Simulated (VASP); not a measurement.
Runs of VASP 6.6.1 on ZrB. The structure is cubic, space group Fm-3m (No. 225). The conventional cell has a = 4.650 Å, b = 4.650 Å, c = 4.650 Å, α = 90.00°, β = 90.00°, γ = 90.00°. Zr (site symmetry m-3m) has 6 B at 2.33 Å as nearest neighbours. B (site symmetry m-3m) has 6 Zr at 2.33 Å as nearest neighbours. 

```csv
task,level,potentials or basis,cell,k mesh,cutoff (eV),ladder,gap on the mesh (eV),pressure (GPa),relaxed volume (Å³/atom)
relaxation of cell and atoms,PBEsol,"VASP PAW PBE potentials, release 64 (Zr_sv, B)",relaxed,8 × 8 × 8,600,gaps,none,0.1,14.39
single point,PBEsol,"VASP PAW PBE potentials, release 64 (Zr_sv, B)",as given,10 × 10 × 10,520,free,none,29.5,-
relaxation of cell and atoms,PBE+D3(BJ),"VASP PAW PBE potentials, release 64 (Zr_sv, B)",relaxed,8 × 8 × 8,600,gaps,none,0.0,(a)
relaxation of cell and atoms,PBE,"VASP PAW PBE potentials, release 64 (Zr_sv, B)",relaxed,8 × 8 × 8,600,gaps,none,0.0,14.76
relaxation of cell and atoms,LDA,"VASP PAW LDA potentials, release 64 (Zr_sv, B)",relaxed,8 × 8 × 8,600,gaps,none,0.0,14.13
```

Alike in all rows: no spin polarisation; smearing fermi-dirac 0.05 eV.

Fill in the values left out.

(a) 14.37.

Caveats: the PAW data sets were made with another functional, which shifts forces and pressure a little (some runs); the volume moved by +14 % from the deposited cell, more than functionals usually miss (some runs); the pressure on the cell as given is tens of GPa (some runs); pairwise dispersion overbinds metals, which lowers pressure and volume (some runs); the volume moved by over 15 % at a fixed basis, so the end points are rough (some runs); the volume moved by +17 % from the deposited cell, more than functionals usually miss (some runs); the volume moved by +12 % from the deposited cell, more than functionals usually miss (some runs).

A k mesh can miss the band edges, and the runs leave out spin-orbit coupling on Zr.

A gap of «none» marks a metal or a gap under the smearing width.

Not every run made on this cell is shown here.

Wall times with 2 atoms in the input: PBEsol single point, 20 s; PBE cell relaxation, 58 s; LDA cell relaxation, 59 s; PBEsol cell relaxation, 73 s; PBE+D3(BJ) cell relaxation, 91 s. They ran on one MPI rank of various AMD EPYC and Intel Xeon processors. Launch command: `mpirun -np 1 vasp_std > vasp.out`. This isn't a like-for-like benchmark. The hosts were shared with other jobs, which can slow a run.
